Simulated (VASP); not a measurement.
A run of VASP 6.6.1 is set up as follows.

File run.py:

```python
from ase.calculators.vasp import Vasp
from ase.dft.bandgap import bandgap
from ase.spacegroup import crystal

atoms = crystal(
    ['Ba', 'Se', 'Cu', 'O'],
    basis=[[0.5, 0.0, 0.359774], [0.0, 0.5, 0.130316], [0.0, 0.0, 0.0], [0.0, 0.0, 0.5]],
    spacegroup=129,
    setting=1,
    cellpar=[4.309657, 4.309657, 9.781563, 90.0, 90.0, 90.0],
    primitive_cell=True,
)
calc = Vasp(
    directory='calc',
    xc='pbesol',
    pp='PBE',
    setups='recommended',
    pp_version='54',
    prec='Accurate',
    encut=520,
    ediff=1e-06,
    ismear=0,
    sigma=0.02,
    lreal=False,
    lasph=True,
    nelm=60,
    algo='Normal',
    isif=2,
    lwave=False,
    lcharg=False,
    kpts=[6, 6, 3],
    gamma=True,
    nbands=43,
)
atoms.calc = calc

print('energy (eV):', atoms.get_potential_energy())
print('free energy (eV):', atoms.get_potential_energy(force_consistent=True))
print('forces (eV/A):')
print(atoms.get_forces())
print('stress (eV/A^3, Voigt):', atoms.get_stress())
print('Fermi level (eV):', calc.get_fermi_level())
gap, top, bottom = bandgap(calc)
print('band gap (eV):', gap, 'from (spin, k, band)', top, 'to', bottom)
```

Potentials or basis: VASP PAW PBE potentials, release 54 (Ba_sv, Se, Cu, O).

Launch:

```console
$ python run.py
```

Question: Predict the largest force.

Answer: 0.402 eV/Å.

Question: What does it give for the pressure?

Answer: -3.4 GPa.

Forces in eV/Å, atoms in the order of the input:
```
Ba   0.000  0.000  0.402
Ba   0.000  0.000 -0.402
Se   0.000  0.000 -0.341
Se   0.000  0.000  0.341
Cu   0.000  0.000  0.000
Cu   0.000  0.000  0.000
O    0.000  0.000  0.000
O    0.000  0.000  0.000
```

Caveat: the PAW data sets were made with another functional, which shifts forces and pressure a little; the run has no spin polarisation; semilocal functionals often make such compounds metallic where correlation or magnetic order opens a gap, which also shifts bond lengths. The run has no spin-orbit coupling, so splittings on Ba are missing.

The PBEsol single point behind this (8 atoms in its input) took 4.3 min of wall time on one MPI rank of Intel Xeon Platinum 8259CL (Skylake/Cascade Lake). The host was shared with other jobs, which can slow a run.
